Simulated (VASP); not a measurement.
# AlPt: the relaxed cell at several levels

Which functional gives the lattice of AlPt as experiment finds it, and is a dearer one worth its cost? The levels: LDA, PBEsol, r2SCAN, r2SCAN + rVV10, rev-vdW-DF2, AM05 and BLYP + D3(BJ). The start is a computed cell from the Materials Project.

Program: VASP 6.6.1. Level of theory: LDA; plane waves and PAW (Al, Pt), in the first sound run; inputs show where later runs differ. Results are calculated unless marked as measured.

The experiments to compare with:

For PtAl, cubic chiral B20 (FeSi type) (crushed Czochralski-grown single crystal, 300 K), “Analysis of the unconventional chiral fermions in a non-centrosymmetric chiral crystal bf PtAl” (2022, arxiv:2206.01159) gives, by powder XRD, Rietveld refinement: lattice constant a (cubic lattice constant) 4.864 Å [room-temperature value; no uncertainty given].

### 1. Set-up

Before any relaxation, the start is as follows. The structure is cubic, space group P2_13 (No. 198). Conventional cell: a = 4.879 Å, b = 4.879 Å, c = 4.879 Å, α = 90.00°, β = 90.00°, γ = 90.00°. Nearest to Al lie 7 Pt at 2.60 to 2.63 Å. Nearest to Pt lie 7 Al at 2.60 to 2.63 Å. Farther neighbours are not listed.

### 2. Relaxation with LDA

Properties are meant for the cell that this level of theory prefers, so cell and atoms are relaxed first (ISIF = 3) until forces and stress are small; EDIFFG sets the threshold. LDA, the lowest rung, knows the local density alone.

INCAR

```
SYSTEM = AlPt
PREC = Accurate
ENCUT = 520
EDIFF = 1E-06
NELM = 100
ISMEAR = -1
SIGMA = 0.05
LREAL = .FALSE.
ALGO = Normal
GGA = CA
NBANDS = 34
LASPH = .TRUE.
LORBIT = 11
LWAVE = .FALSE.
LCHARG = .FALSE.
KPAR = 8
IBRION = 2
NSW = 60
ISIF = 3
EDIFFG = -0.01
```

POSCAR

```
AlPt
1.0
    4.8789320700      0.0000000000      0.0000000000
    0.0000000000      4.8789320700      0.0000000000
    0.0000000000      0.0000000000      4.8789320700
Al Pt
4 4
Direct
    0.8440321000      0.8440321000      0.8440321000
    0.6559679000      0.1559679000      0.3440321000
    0.3440321000      0.6559679000      0.1559679000
    0.1559679000      0.3440321000      0.6559679000
    0.1550630600      0.1550630600      0.1550630600
    0.3449369400      0.8449369400      0.6550630600
    0.6550630600      0.3449369400      0.8449369400
    0.8449369400      0.6550630600      0.3449369400
```

KPOINTS

```
Automatic mesh
0
Gamma
4 4 4
0 0 0
```

Potentials, in the order of the species: Al and Pt (PBE family, release 64).

Run with:

```console
> mpirun -np 8 vasp_std
```

Output:

```text
[banner, memory and clock lines left out]
running    8 mpi-ranks, on    1 nodes
 distrk:  each k-point on    1 cores,    8 groups
 distr:  one band on    1 cores,    1 groups

 POSCAR found type information on POSCAR AlPt
 POSCAR found :  2 types and       8 ions
|                                                                             |
|           W    W    AA    RRRRR   N    N  II  N    N   GGGG   !!!           |
|           W    W   A  A   R    R  NN   N  II  NN   N  G    G  !!!           |
|           W    W  A    A  R    R  N N  N  II  N N  N  G       !!!           |
|           W WW W  AAAAAA  RRRRR   N  N N  II  N  N N  G  GGG   !            |
|           WW  WW  A    A  R   R   N   NN  II  N   NN  G    G                |
|           W    W  A    A  R    R  N    N  II  N    N   GGGG   !!!           |
|                                                                             |
|     For optimal performance we recommend to set                             |
|       NCORE = 2 up to number-of-cores-per-socket                            |
|     NCORE specifies how many cores store one orbital (NPAR=cpu/NCORE).      |
|     This setting can greatly improve the performance of VASP for DFT.       |
|     The default, NCORE=1 might be grossly inefficient on modern             |
|     multi-core architectures or massively parallel machines. Do your        |
|     Unfortunately you need to use the default for GW and RPA                |
|     calculations (for HF NCORE is supported but not extensively tested      |
|     yet).                                                                   |
|                                                                             |

|                                                                             |
|               ----> ADVICE to this user running VASP <----                  |
|                                                                             |
|     You enforced a specific xc type in the INCAR file but a different       |
|     [... a line on the potential file left out ...]
|     I HOPE YOU KNOW WHAT YOU ARE DOING!                                     |
|                                                                             |

 LDA part: xc-table for (Slater(with rela. corr.)+CA(PZ))
 , standard interpolation
 POSCAR, INCAR and KPOINTS ok, starting setup
 FFT: planning ... GRIDC
 FFT: planning ... GRID_SOFT
 FFT: planning ... GRID
 WAVECAR not read
 entering main loop
       N       E                     dE             d eps       ncg     rms          rms(c)
DAV:   1     0.237226523317E+03    0.23723E+03   -0.24166E+04   748   0.140E+03
DAV:   2    -0.471521866377E+02   -0.28438E+03   -0.27083E+03   840   0.267E+02
DAV:   3    -0.586399855110E+02   -0.11488E+02   -0.11304E+02   954   0.483E+01
DAV:   4    -0.587835022578E+02   -0.14352E+00   -0.14317E+00   862   0.578E+00
DAV:   5    -0.587851676419E+02   -0.16654E-02   -0.16642E-02   888   0.666E-01    0.226E+01
DAV:   6    -0.558217645300E+02    0.29634E+01   -0.15047E+01   794   0.226E+01    0.604E+00
DAV:   7    -0.555641258949E+02    0.25764E+00   -0.72642E-01   788   0.513E+00    0.402E+00
DAV:   8    -0.554689389597E+02    0.95187E-01   -0.88688E-02   882   0.153E+00    0.690E-01
DAV:   9    -0.554670970026E+02    0.18420E-02   -0.51997E-03   884   0.407E-01    0.263E-01
DAV:  10    -0.554670215909E+02    0.75412E-04   -0.65815E-04   840   0.157E-01    0.515E-02
DAV:  11    -0.554670014353E+02    0.20156E-04   -0.52417E-05   842   0.421E-02    0.164E-02
DAV:  12    -0.554670003722E+02    0.10631E-05   -0.25127E-06   664   0.846E-03    0.458E-03
DAV:  13    -0.554670001733E+02    0.19884E-06   -0.10155E-06   432   0.555E-03
   1 F= -.55467000E+02 E0= -.55460907E+02  d E =-.554670E+02
 curvature:   0.00 expect dE= 0.000E+00 dE for cont linesearch  0.000E+00
 trial: gam= 0.00000 g(F)=  0.124E-03 g(S)=  0.169E+00 ort = 0.000E+00 (trialstep = 0.100E+01)
 search vector abs. value=  0.169E+00
 bond charge predicted
       N       E                     dE             d eps       ncg     rms          rms(c)
DAV:   1    -0.570149469229E+02   -0.15479E+01   -0.27358E+01   756   0.351E+01    0.975E+00
DAV:   2    -0.554536984691E+02    0.15612E+01   -0.73639E+00   762   0.170E+01    0.150E+00
DAV:   3    -0.554143258303E+02    0.39373E-01   -0.18201E-01   778   0.260E+00    0.660E-01
DAV:   4    -0.554035631531E+02    0.10763E-01   -0.33499E-02   812   0.691E-01    0.216E-01
DAV:   5    -0.554038123450E+02   -0.24919E-03   -0.28001E-03   900   0.312E-01    0.128E-01
DAV:   6    -0.554039876687E+02   -0.17532E-03   -0.58721E-04   810   0.124E-01    0.203E-02
DAV:   7    -0.554039871246E+02    0.54413E-06   -0.42442E-05   840   0.395E-02    0.678E-03
DAV:   8    -0.554039886327E+02   -0.15081E-05   -0.24403E-06   610   0.759E-03    0.210E-03
DAV:   9    -0.554039885635E+02    0.69162E-07   -0.43126E-07   404   0.369E-03
   2 F= -.55403989E+02 E0= -.55397677E+02  d E =0.630116E-01
[...]
3 F= -.55499029E+02 E0= -.55492768E+02  d E =-.320292E-01
[...]
4 F= -.55499030E+02 E0= -.55492766E+02  d E =-.320299E-01
[...]
5 F= -.55499136E+02 E0= -.55492866E+02  d E =-.105590E-03
 trial-energy change:   -0.000106  1 .order   -0.000105   -0.000125   -0.000085
 step:   2.7185(harm=  2.7185)  dis= 0.00183  next Energy=   -55.499224 (dE=-0.194E-03)
 bond charge predicted
       N       E                     dE             d eps       ncg     rms          rms(c)
DAV:   1    -0.554991422380E+02   -0.61974E-05   -0.10058E-01   748   0.134E+00    0.281E-02
DAV:   2    -0.554992482623E+02   -0.10602E-03   -0.11352E-03   850   0.191E-01    0.258E-02
DAV:   3    -0.554992425648E+02    0.56975E-05   -0.19251E-05   848   0.249E-02    0.214E-02
DAV:   4    -0.554992341799E+02    0.83849E-05   -0.65965E-05   790   0.352E-02    0.858E-03
DAV:   5    -0.554992324150E+02    0.17649E-05   -0.30837E-06   624   0.952E-03    0.398E-03
DAV:   6    -0.554992320020E+02    0.41295E-06   -0.13908E-06   386   0.540E-03
   6 F= -.55499232E+02 E0= -.55492952E+02  d E =-.201964E-03
 curvature:  -1.37 expect dE=-0.239E-04 dE for cont linesearch -0.161E-07
 trial: gam= 0.01963 g(F)=  0.315E-06 g(S)=  0.172E-04 ort = 0.130E-05 (trialstep = 0.124E+01)
 search vector abs. value=  0.176E-04
 reached required accuracy - stopping structural energy minimisation
```

The job ended after 19 s (8 MPI ranks of Intel Xeon Platinum 8559C (Emerald Rapids), shared host; peak memory 1.8 GiB; 2.4 min of CPU time).

Lines that name or quote the potential files are left out of all logs, and their timing lines are given in words.

OUTCAR, selected parts (step 2):

```text
ion  position               nearest neighbor table
   1  0.844  0.844  0.844-   6 2.60   7 2.60   8 2.60   6 2.61   7 2.61   8 2.61   5 2.63   3 3.02
                             4 3.02   2 3.02   2 3.02   4 3.02   3 3.02
   2  0.656  0.156  0.344-   5 2.60   7 2.60   8 2.60   7 2.61   8 2.61   5 2.61   6 2.63   1 3.02
                             1 3.02   3 3.02   3 3.02   4 3.02   4 3.02
   3  0.344  0.656  0.156-   5 2.60   6 2.60   8 2.60   8 2.61   6 2.61   5 2.61   7 2.63   1 3.02
                             4 3.02   2 3.02   2 3.02   4 3.02   1 3.02
   4  0.156  0.344  0.656-   5 2.60   6 2.60   7 2.60   6 2.61   5 2.61   7 2.61   8 2.63   1 3.02
                             3 3.02   2 3.02   1 3.02   2 3.02   3 3.02
   5  0.155  0.155  0.155-   2 2.60   3 2.60   4 2.60   2 2.61   3 2.61   4 2.61   1 2.63   6 3.02
                             7 3.02   8 3.02   6 3.02   8 3.02   7 3.02
   6  0.345  0.845  0.655-   1 2.60   3 2.60   4 2.60   3 2.61   4 2.61   1 2.61   2 2.63   8 3.02
                             5 3.02   5 3.02   7 3.02   7 3.02   8 3.02
   7  0.655  0.345  0.845-   1 2.60   2 2.60   4 2.60   4 2.61   2 2.61   1 2.61   3 2.63   8 3.02
                             5 3.02   8 3.02   6 3.02   6 3.02   5 3.02
   8  0.845  0.655  0.345-   1 2.60   2 2.60   3 2.60   2 2.61   1 2.61   3 2.61   4 2.63   7 3.02
                             5 3.02   7 3.02   5 3.02   6 3.02   6 3.02

  LATTYP: Found a simple cubic cell.
 ALAT       =     4.8789320700

 Subroutine GETGRP returns: Found 12 space group operations
 (whereof  3 operations were pure point group operations)

The static configuration has the point symmetry C_3 .
 The point group associated with its full space group is T   .

 Found     11 irreducible k-points:

   k-points           NKPTS =     11   k-points in BZ     NKDIM =     11   number of bands    NBANDS=     34

   dimension x,y,z NGX =    36 NGY =   36 NGZ =   36
   dimension x,y,z NGXF=    72 NGYF=   72 NGZF=   72

   ENCUT  =  520.0 eV  38.22 Ry    6.18 a.u.   9.07  9.07  9.07*2*pi/ulx,y,z

   NELECT =      52.0000    total number of electrons

 k-points in reciprocal lattice and weights: Automatic mesh
   0.00000000  0.00000000  0.00000000       0.016
   0.25000000  0.00000000  0.00000000       0.094
   0.50000000  0.00000000  0.00000000       0.047
   0.25000000  0.25000000  0.00000000       0.188
   0.50000000  0.25000000  0.00000000       0.094
  -0.25000000  0.50000000  0.00000000       0.094
   0.50000000  0.50000000  0.00000000       0.047
   0.25000000  0.25000000  0.25000000       0.125
   0.50000000  0.25000000  0.25000000       0.188
   0.50000000  0.50000000  0.25000000       0.094
   0.50000000  0.50000000  0.50000000       0.016

 average (electrostatic) potential at core
       1 -68.9593       2 -68.9593       3 -68.9593       4 -68.9593       5 -63.4932
       6 -63.4932       7 -63.4932       8 -63.4932

 E-fermi :  10.8509

 k-point     1 :       0.0000    0.0000    0.0000
  band No.  band energies     occupation
    ...
     23       8.8182      2.00000
     24       8.8182      2.00000
     25      10.3899      1.99980
     26      10.3899      1.99980
     27      10.3899      1.99980
     28      14.8530      0.00000
     29      14.8530      0.00000
     30      14.8530      0.00000
     31      15.0413      0.00000
     32      15.0413      0.00000
    ...

 k-point     2 :       0.2500    0.0000    0.0000
  band No.  band energies     occupation
    ...
     22       8.3020      2.00000
     23       8.9235      2.00000
     24       9.1284      2.00000
     25      10.0167      2.00000
     26      10.1538      2.00000
     27      12.0522      0.00000
     28      13.2278      0.00000
     29      13.3688      0.00000
     30      13.8382      0.00000
     31      13.9170      0.00000
    ...

 k-point     3 :       0.5000    0.0000    0.0000
  band No.  band energies     occupation
    ...
     22       8.2147      2.00000
     23       9.0617      2.00000
     24       9.0617      2.00000
     25       9.8951      2.00000
     26       9.8951      2.00000
     27      11.8645      0.00000
     28      11.8645      0.00000
     29      13.3877      0.00000
     30      13.3877      0.00000
     31      15.1121      0.00000
    ...

  Total        0.0307915      0.0307915      0.0307915      0.0000000     -0.0000000      0.0000000
  in kB        0.4338197      0.4338197      0.4338197      0.0000000     -0.0000000      0.0000000
  external PRESSURE =       0.4338197 kB  Pullay stress =       0.0000000 kB

  energy-cutoff  :      520.00
  volume of cell :      113.72
      direct lattice vectors                 reciprocal lattice vectors
     4.844816233  0.000000000 -0.000000000     0.206406178 -0.000000000 -0.000000000
     0.000000000  4.844816233 -0.000000000    -0.000000000  0.206406178  0.000000000
     0.000000000 -0.000000000  4.844816233     0.000000000  0.000000000  0.206406178

 POSITION                                       TOTAL-FORCE (eV/Angst)
 -----------------------------------------------------------------------------------
      4.09005      4.09005      4.09005        -0.000530     -0.000530     -0.000530
      3.17717      0.75477      1.66764         0.000530      0.000530     -0.000530
      1.66764      3.17717      0.75477        -0.000530      0.000530      0.000530
      0.75477      1.66764      3.17717         0.000530     -0.000530      0.000530
      0.74918      0.74918      0.74918        -0.000514     -0.000514     -0.000514
      1.67323      4.09564      3.17158         0.000514      0.000514     -0.000514
      3.17158      1.67323      4.09564        -0.000514      0.000514      0.000514
      4.09564      3.17158      1.67323         0.000514     -0.000514      0.000514
 -----------------------------------------------------------------------------------
    total drift:                               -0.000000     -0.000000      0.000000

  FREE ENERGIE OF THE ION-ELECTRON SYSTEM (eV)
  ---------------------------------------------------
  free  energy   TOTEN  =       -55.4992320020 eV

  energy  without entropy=      -55.4866720164  energy(sigma->0) =      -55.49295201

 reached required accuracy - stopping structural energy minimisation

 total charge
# of ion       s       p       d       tot
------------------------------------------
    1        0.373   0.395   0.000   0.769
    2        0.373   0.395   0.000   0.769
    3        0.373   0.395   0.000   0.769
    4        0.373   0.395   0.000   0.769
    5        0.689   0.671   8.217   9.578
    6        0.689   0.671   8.217   9.578
    7        0.689   0.671   8.217   9.578
    8        0.689   0.671   8.217   9.578
--------------------------------------------------
tot          4.250   4.267  32.868  41.385

[... 3 further parts left out ...]
```

CONTCAR:

```
AlPt
   1.00000000000000
     4.8448162330345648    0.0000000000000000   -0.0000000000000000
     0.0000000000000000    4.8448162330345648   -0.0000000000000000
     0.0000000000000000   -0.0000000000000000    4.8448162330345648
  Al              Pt
     4     4
Direct
     0.8442117414633140    0.8442117414633140    0.8442117414633140
     0.6557882585366860    0.1557882585366859    0.3442117414633141
     0.3442117414633141    0.6557882585366860    0.1557882585366859
     0.1557882585366859    0.3442117414633141    0.6557882585366860
     0.1546345516411865    0.1546345516411865    0.1546345516411865
     0.3453654483588135    0.8453654483588134    0.6546345516411866
     0.6546345516411866    0.3453654483588135    0.8453654483588134
     0.8453654483588134    0.6546345516411866    0.3453654483588135
```

The k-mesh is coarse for a metal. The PAW data sets were made with PBE, though LDA sets exist; this is a small mismatch. The run keeps the 12 symmetry operations of its start, so it cannot find a distortion of lower symmetry.

Relaxation path:

```
step  energy less that of the first step (eV)  largest force (eV/Å)  pressure (GPa)  volume (Å³)
   1                                   0.0000                0.0239           -4.21       116.14
   2                                   0.0630                0.0507            8.06       109.84
   3                                  -0.0320                0.0242           -0.05       113.77
   4                                  -0.0320                0.0240            0.03       113.72
   5                                  -0.0321                0.0165            0.04       113.72
   6                                  -0.0322                0.0009            0.04       113.72
```

```
conventional cell, symmetrised  before  after  change
                         a (Å)   4.879  4.845  -0.7 %
                         b (Å)   4.879  4.845  -0.7 %
                         c (Å)   4.879  4.845  -0.7 %
              volume (Å³/atom)   14.52  14.21  -2.1 %
```

Final coordinates:

```cif
data_structure
_symmetry_space_group_name_H-M 'P 1'
_symmetry_Int_Tables_number 1
_cell_length_a 4.8448
_cell_length_b 4.8448
_cell_length_c 4.8448
_cell_angle_alpha 90.000
_cell_angle_beta 90.000
_cell_angle_gamma 90.000
_cell_volume 113.72
loop_
_atom_site_label
_atom_site_type_symbol
_atom_site_fract_x
_atom_site_fract_y
_atom_site_fract_z
_atom_site_occupancy
Al1 Al 0.84421 0.84421 0.84421 1
Al2 Al 0.65579 0.15579 0.34421 1
Al3 Al 0.34421 0.65579 0.15579 1
Al4 Al 0.15579 0.34421 0.65579 1
Pt5 Pt 0.15463 0.15463 0.15463 1
Pt6 Pt 0.34537 0.84537 0.65463 1
Pt7 Pt 0.65463 0.34537 0.84537 1
Pt8 Pt 0.84537 0.65463 0.34537 1
```

Numbers from this step:

- electrons: 52
- bands: 34
- irreducible k points: 11
- symmetry operations: 12
- free energy (TOTEN): -55.4992 eV
- energy at zero smearing: -55.4930 eV
- Fermi energy: 10.85 eV
- pressure: 0.04338 GPa
- metallic: yes
- SCF cycles over all ionic steps: 45

It ends with a largest force of 0.001 eV/Å and a pressure of 0.04 GPa. The conventional cell has a = 4.845 Å.

[end of part 1 of 3]

[Lines on the potential files, build, host, timing and source positions are cut from VASP's logs without a mark.]

[Logs are printed without paths, hosts, clocks, repeated set-up lines and the standing remarks that a program may print on its own settings, such as how far it seeks lower states.]

[Hosts, paths, dates, database ids (printed as entryN), source tags and the programs' standing remarks are cut or masked in the printed files.]

[A measured line is paired with the nearest computed mode of its activity, which favours agreement.]

[In band tables of VASP the shares of atoms and orbitals are scaled to a sum of 1 inside the atoms' spheres.]
